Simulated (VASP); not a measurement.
# Na3PS4 (P-42_1c) in VASP: single point with PBE

Aim: the single point of Na3PS4 with PBE.

Program: VASP 6.6.1. These are calculated values, not measurements. Logs are shortened: lines on timing, memory, paths and dates and some standing lists are left out, and cuts for length are marked.

## 1. The cell of the first run

The structure is tetragonal, space group P-42_1c (No. 114). Conventional cell: a = 6.924 Å, b = 6.924 Å, c = 7.077 Å, α = 90.00°, β = 90.00°, γ = 90.00°. Na (site symmetry 2) has 6 S at 2.81 to 2.99 Å and 4 Na at 3.51 to 3.54 Å and 2 P at 3.51 Å within 3.7 Å. Within 3.8 Å of Na (site symmetry -4) lie 8 S at 2.90 to 3.44 Å and 4 Na at 3.51 Å and 2 P at 3.54 Å. Within 2.7 Å of P (site symmetry -4) lie 4 S at 2.05 Å. S (site symmetry 1) has 1 P at 2.05 Å within 2.7 Å.

## 2. Single point, PBE

Input file INCAR:

```
SYSTEM = Na3PS4
PREC = Accurate
ENCUT = 520
EDIFF = 1E-7
ISMEAR = 0
SIGMA = 0.1
LREAL = Auto
LASPH = .TRUE.
NELM = 100
ALGO = Fast
ISIF = 2
LWAVE = .FALSE.
LCHARG = .TRUE.
GGA = PE
LELF = .TRUE.
LVHAR = .TRUE.
NBANDS = 64
```

Input file KPOINTS:

```
regular mesh
0
G
  4 4 4
  0 0 0
```

Input file POSCAR:

```
Na3PS4
1.0
    6.9236908000      0.0000000000      0.0000000000
    0.0000000000      6.9236908000      0.0000000000
    0.0000000000      0.0000000000      7.0771412800
Na P S
6 2 8
Direct
    0.0000000000      0.5000000000      0.4196752000
    0.5000000000      0.0000000000      0.5803247700
    0.5000000000      0.0000000000      0.0803247900
    0.0000000000      0.5000000000      0.9196752300
    0.0000000000      0.0000000000      0.0000000000
    0.5000000000      0.5000000000      0.5000000000
    0.0000000000      0.0000000000      0.5000000000
    0.5000000000      0.5000000000      0.0000000000
    0.3098104600      0.3484714900      0.1658804000
    0.3484714900      0.6901895400      0.8341196200
    0.6515284800      0.3098104600      0.8341196200
    0.8098104600      0.1515284900      0.3341195900
    0.1901895300      0.8484715200      0.3341195900
    0.6901895400      0.6515284800      0.1658804000
    0.1515284900      0.1901895300      0.6658803800
    0.8484715200      0.8098104600      0.6658803800
```

Potentials or basis: VASP PAW PBE potentials, release 64 (Na_pv, P, S).

Command:

```sh
> cat potpaw_PBE.64/Na_pv/POTCAR potpaw_PBE.64/P/POTCAR potpaw_PBE.64/S/POTCAR > POTCAR
> mpirun -np 1 vasp_std > vasp.out
```

OUTCAR:

```text
SYSTEM = Na3PS4
   PREC = Accurate
   ENCUT = 520
   EDIFF = 1E-7
   ISMEAR = 0
   LREAL = Auto
   LASPH = .TRUE.
   NELM = 100
   ISIF = 2
   GGA = PE

 ion  position               nearest neighbor table
   1  0.000  0.500  0.420-
   2  0.500  0.000  0.580-
   3  0.500  0.000  0.080-
   4  0.000  0.500  0.920-
   5  0.000  0.000  0.000-
   6  0.500  0.500  0.500-
   7  0.000  0.000  0.500-  15 2.05  16 2.05  13 2.05  12 2.05
   8  0.500  0.500  0.000-  11 2.05  14 2.05  10 2.05   9 2.05
   9  0.310  0.348  0.166-   8 2.05
  10  0.348  0.690  0.834-   8 2.05
  11  0.652  0.310  0.834-   8 2.05
  12  0.810  0.152  0.334-   7 2.05
  13  0.190  0.848  0.334-   7 2.05
  14  0.690  0.652  0.166-   8 2.05
  15  0.152  0.190  0.666-   7 2.05
  16  0.848  0.810  0.666-   7 2.05

  LATTYP: Found a simple tetragonal cell.
 ALAT       =     6.9236908000
 C/A-ratio  =     1.0221631041

  Lattice vectors:

 A1 = (   6.9236908000,   0.0000000000,   0.0000000000)
 A2 = (   0.0000000000,   6.9236908000,   0.0000000000)
 A3 = (   0.0000000000,   0.0000000000,   7.0771412800)

Analysis of symmetry for initial positions (statically):
=====================================================================
 Subroutine PRICEL returns:
 Original cell was already a primitive cell.

 Routine SETGRP: Setting up the symmetry group for a
 simple tetragonal supercell.

 Subroutine GETGRP returns: Found  8 space group operations
 (whereof  4 operations were pure point group operations)
 out of a pool of 16 trial point group operations.

The static configuration has the point symmetry S_4 .
 The point group associated with its full space group is D_2d.

Analysis of symmetry for dynamics (positions and initial velocities):
=====================================================================
 Subroutine PRICEL returns:
 Original cell was already a primitive cell.

 Routine SETGRP: Setting up the symmetry group for a
 simple tetragonal supercell.

 Subroutine GETGRP returns: Found  8 space group operations
 (whereof  4 operations were pure point group operations)
 out of a pool of 16 trial point group operations.

The dynamic configuration has the point symmetry S_4 .
 The point group associated with its full space group is D_2d.

 Subroutine INISYM returns: Found  8 space group operations
 (whereof  4 operations are pure point group operations),
 and found     1 'primitive' translations

----------------------------------------------------------------------------------------

                                     Primitive cell

  volume of cell :     339.2604

  direct lattice vectors                    reciprocal lattice vectors
     6.923690800  0.000000000  0.000000000     0.144431638  0.000000000  0.000000000
     0.000000000  6.923690800  0.000000000     0.000000000  0.144431638  0.000000000
     0.000000000  0.000000000  7.077141280     0.000000000  0.000000000  0.141299991

  length of vectors
     6.923690800  6.923690800  7.077141280     0.144431638  0.144431638  0.141299991

  position of ions in fractional coordinates (direct lattice)
     0.000000000  0.500000000  0.419675200
     0.500000000  0.000000000  0.580324770
     0.500000000  0.000000000  0.080324790
     0.000000000  0.500000000  0.919675230
     0.000000000  0.000000000  0.000000000
     0.500000000  0.500000000  0.500000000
[... 8 lines left out ...]
     0.151528490  0.190189530  0.665880380
     0.848471520  0.809810460  0.665880380

  ion indices of the primitive-cell ions
   primitive index   ion index
                 1           1
                 2           2
                 3           3
                 4           4
                 5           5
                 6           6
[... 8 lines left out ...]
                15          15
                16          16

----------------------------------------------------------------------------------------

 KPOINTS: regular mesh

Automatic generation of k-mesh.
 Grid dimensions read from file:
 generate k-points for:    4    4    4

 Generating k-lattice:

  Cartesian coordinates                     Fractional coordinates (reciprocal lattice)
     0.036107909  0.000000000  0.000000000     0.250000000  0.000000000  0.000000000
     0.000000000  0.036107909  0.000000000     0.000000000  0.250000000  0.000000000
     0.000000000  0.000000000  0.035324998     0.000000000  0.000000000  0.250000000

  Length of vectors
     0.036107909  0.036107909  0.035324998

  Shift w.r.t. Gamma in fractional coordinates (k-lattice)
     0.000000000  0.000000000  0.000000000

 Subroutine IBZKPT returns following result:
 ===========================================

 Found     18 irreducible k-points:

 Following reciprocal coordinates:
            Coordinates               Weight
  0.000000  0.000000  0.000000      1.000000
  0.250000  0.000000  0.000000      4.000000
  0.500000  0.000000  0.000000      2.000000
  0.250000  0.250000  0.000000      4.000000
  0.500000  0.250000  0.000000      4.000000
  0.500000  0.500000  0.000000      1.000000
[... 10 lines left out ...]
  0.500000  0.250000  0.500000      4.000000
  0.500000  0.500000  0.500000      1.000000
   k-points           NKPTS =     18   k-points in BZ     NKDIM =     18   number of bands    NBANDS=     64
   number of dos      NEDOS =    301   number of ions     NIONS =     16
   total plane-waves  NPLWV = 157464
   dimension x,y,z NGX =    54 NGY =   54 NGZ =   54
   dimension x,y,z NGXF=   108 NGYF=  108 NGZF=  108
   ions per type =               6   2   8
   NGX,Y,Z   is equivalent  to a cutoff of  12.97, 12.97, 12.68 a.u.
   NGXF,Y,Z  is equivalent  to a cutoff of  25.93, 25.93, 25.37 a.u.
 SYSTEM =  Na3PS4
   PREC   = accura    normal or accurate (medium, high low for compatibility)
   ISTART =      0    job   : 0-new  1-cont  2-samecut
   ICHARG =      2    charge: 1-file 2-atom 10-const
   ISPIN  =      1    spin polarized calculation?
   LNONCOLLINEAR =      F non collinear calculations
   LSORBIT =      F    spin-orbit coupling
   LASPH  =      T    aspherical Exc in radial PAW
   ENCUT  =  520.0 eV  38.22 Ry    6.18 a.u.  12.87 12.87 13.16*2*pi/ulx,y,z
   NELM   =    100;   NELMIN=  2; NELMDL= -5     # of ELM steps
   EDIFF  = 0.1E-06   stopping-criterion for ELM
   LREAL  =      T    real-space projection
   EDIFFG = 0.1E-05   stopping-criterion for IOM
   NSW    =      0    number of steps for IOM
   IBRION =     -1    ionic relax: 0-MD 1-quasi-New 2-CG
   NFREE  =      0    steps in history (QN), initial steepest desc. (CG)
   ISIF   =      2    stress and relaxation
   ISYM   =      2    0-nonsym 1-usesym 2-fastsym
   POTIM  = 0.5000    time-step for ionic-motion
   TEBEG  =    0.0;   TEEND  =   0.0 temperature during run
   PSTRESS=    0.0 pullay stress
   NELECT =     100.0000    total number of electrons
   NUPDOWN=      -1.0000    fix difference up-down
   EMIN   =  10.00;   EMAX   =-10.00  energy-range for DOS
   EFERMI =   0.00;   METHOD = LEGACY
   ISMEAR =     0;   SIGMA  =   0.10  broadening in eV -4-tet -1-fermi 0-gaus
   EFERMI_NEDOS =   21; number of points for ismear=-14 and -15
   IALGO  =     68    algorithm
   IMIX   =      4    mixing-type and parameters
     AMIX     =   0.40;   BMIX     =  1.00
     AMIX_MAG =   1.60;   BMIX_MAG =  1.00
  volume/ion in A,a.u.               =      21.20       143.09
  Fermi-wavevector in a.u.,A,eV,Ry     =   1.089508  2.058872 16.150493  1.187028
  Thomas-Fermi vector in A             =   2.225713
   LORBIT       =      0    0 simple, 1 ext, 2 COOP (PROOUT), +10 PAW based schemes
   GGA     = PE    functional components
   LHFCALC =     F    Hartree Fock is set to
   AEXX    =    0.0000 exact exchange contribution
   IVDW    =     0    specifies the selected vdW correction
   LEPSILON=     F    determine dielectric tensor
   LRPA    =     F    only Hartree local field effects (RPA)
 non-spin polarized calculation
 RMM-DIIS sequential band-by-band and
 Gauss-broadening in eV      SIGMA  =   0.10
  energy-cutoff  :      520.00
  volume of cell :      339.26
 maximum number of plane-waves:      9176
 NGX is ok and might be reduce to    54
   NGX = 25   NGY = 25   NGZ = 27

 number of electron     100.0000055 magnetization

 Free energy of the ion-electron system (eV)
  ---------------------------------------------------
  ext. energy  EPLUGINS =         0.00000000
  ---------------------------------------------------
  free energy    TOTEN  =       -65.82829642 eV

  energy without entropy =      -65.82829642  energy(sigma->0) =      -65.82829642

 E-fermi :   2.8608     XC(G=0):  -8.6457

 val. band max:        2.3863109545   @ k =   0.0000   0.0000   0.0000
 cond. band min:       4.6969243875   @ k =   0.0000   0.0000   0.0000
 fundamental gap:      2.3106134330
 Fermi energy:         2.8607534421

 k-point     1 :       0.0000    0.0000    0.0000
  band No.  band energies     occupation
      1     -20.6807      2.00000
      2     -20.6807      2.00000
      3     -20.6803      2.00000
      4     -20.6803      2.00000
      5     -20.6335      2.00000
      6     -20.6331      2.00000
[... 54 lines left out ...]
     61       8.0428      0.00000
     62       8.1037      0.00000

 k-point     2 :       0.2500    0.0000    0.0000
  band No.  band energies     occupation
      1     -20.6806      2.00000
      2     -20.6803      2.00000
      3     -20.6800      2.00000
      4     -20.6797      2.00000
      5     -20.6335      2.00000
      6     -20.6332      2.00000
[... 54 lines left out ...]
     61       8.2063      0.00000
     62       8.2860      0.00000

 k-point     3 :       0.5000    0.0000    0.0000
  band No.  band energies     occupation
      1     -20.6805      2.00000
      2     -20.6805      2.00000
      3     -20.6792      2.00000
      4     -20.6792      2.00000
      5     -20.6334      2.00000
      6     -20.6334      2.00000
[... 964 lines left out ...]
     61       8.4521      0.00000
     62       8.4678      0.00000

 k-point    18 :       0.5000    0.5000    0.5000
  band No.  band energies     occupation
      1     -20.6792      2.00000
      2     -20.6792      2.00000
      3     -20.6791      2.00000
      4     -20.6791      2.00000
      5     -20.6337      2.00000
      6     -20.6336      2.00000
[... 54 lines left out ...]
     61       8.6981      0.00000
     62       8.6981      0.00000
 [bands above 62 left out]

------------------------ aborting loop because EDIFF is reached ----------------------------------------

  FORCE on cell =-STRESS in cart. coord.  units (eV):
  Direction    XX          YY          ZZ          XY          YZ          ZX
  --------------------------------------------------------------------------------------
  -------------------------------------------------------------------------------------
  Total        3.1876410      3.1876410      3.0471750      0.0000000      0.0000000      0.0000000
  in kB       15.0538225     15.0538225     14.3904635      0.0000000      0.0000000      0.0000000
  external PRESSURE =      14.8327028 kB  Pullay stress =       0.0000000 kB

 VOLUME and BASIS-vectors are now :
 -----------------------------------------------------------------------------
  energy-cutoff  :      520.00
  volume of cell :      339.26
      direct lattice vectors                 reciprocal lattice vectors
     6.923690800  0.000000000  0.000000000     0.144431638  0.000000000  0.000000000
     0.000000000  6.923690800  0.000000000     0.000000000  0.144431638  0.000000000
     0.000000000  0.000000000  7.077141280     0.000000000  0.000000000  0.141299991

 POSITION                                       TOTAL-FORCE (eV/Angst)
 -----------------------------------------------------------------------------------
      0.00000      3.46185      2.97010         0.000000      0.000000      0.004016
      3.46185      0.00000      4.10704         0.000000     -0.000000     -0.004016
      3.46185      0.00000      0.56847         0.000000      0.000000     -0.004016
      0.00000      3.46185      6.50867         0.000000      0.000000      0.004016
      0.00000      0.00000      0.00000         0.000000      0.000000      0.000000
      3.46185      3.46185      3.53857         0.000000      0.000000      0.000000
[... 8 lines left out ...]
      1.04914      1.31681      4.71253         0.118183      0.153819      0.129021
      5.87455      5.60688      4.71253        -0.118183     -0.153819      0.129021
 -----------------------------------------------------------------------------------
    total drift:                                0.000106      0.000120      0.000094

  FREE ENERGIE OF THE ION-ELECTRON SYSTEM (eV)
  ---------------------------------------------------
  free  energy   TOTEN  =       -65.8282964215 eV

  energy  without entropy=      -65.8282964215  energy(sigma->0) =      -65.82829642
```

Wall time 15 min (1 thread of Intel Xeon 6975P-C (Granite Rapids), shared host); peak memory 0.53 GiB.

Results:

- Free energy: -65.8283 eV
- Pressure: 1.5 GPa
- Largest force: 0.233 eV/Å
- Band gap on the k mesh: 2.31 eV

Forces in eV/Å, atoms in the order of the input:
```
Na   0.000  0.000  0.004
Na   0.000  0.000 -0.004
Na   0.000  0.000 -0.004
Na   0.000  0.000  0.004
Na   0.000  0.000  0.000
Na   0.000  0.000  0.000
P    0.000  0.000  0.000
P    0.000  0.000  0.000
S   -0.154 -0.118  0.129
S   -0.118  0.154 -0.129
S    0.118 -0.154 -0.129
S   -0.154  0.118 -0.129
S    0.154 -0.118 -0.129
S    0.154  0.118  0.129
S    0.118  0.154  0.129
S   -0.118 -0.154  0.129
```

A k mesh can miss the band edges.
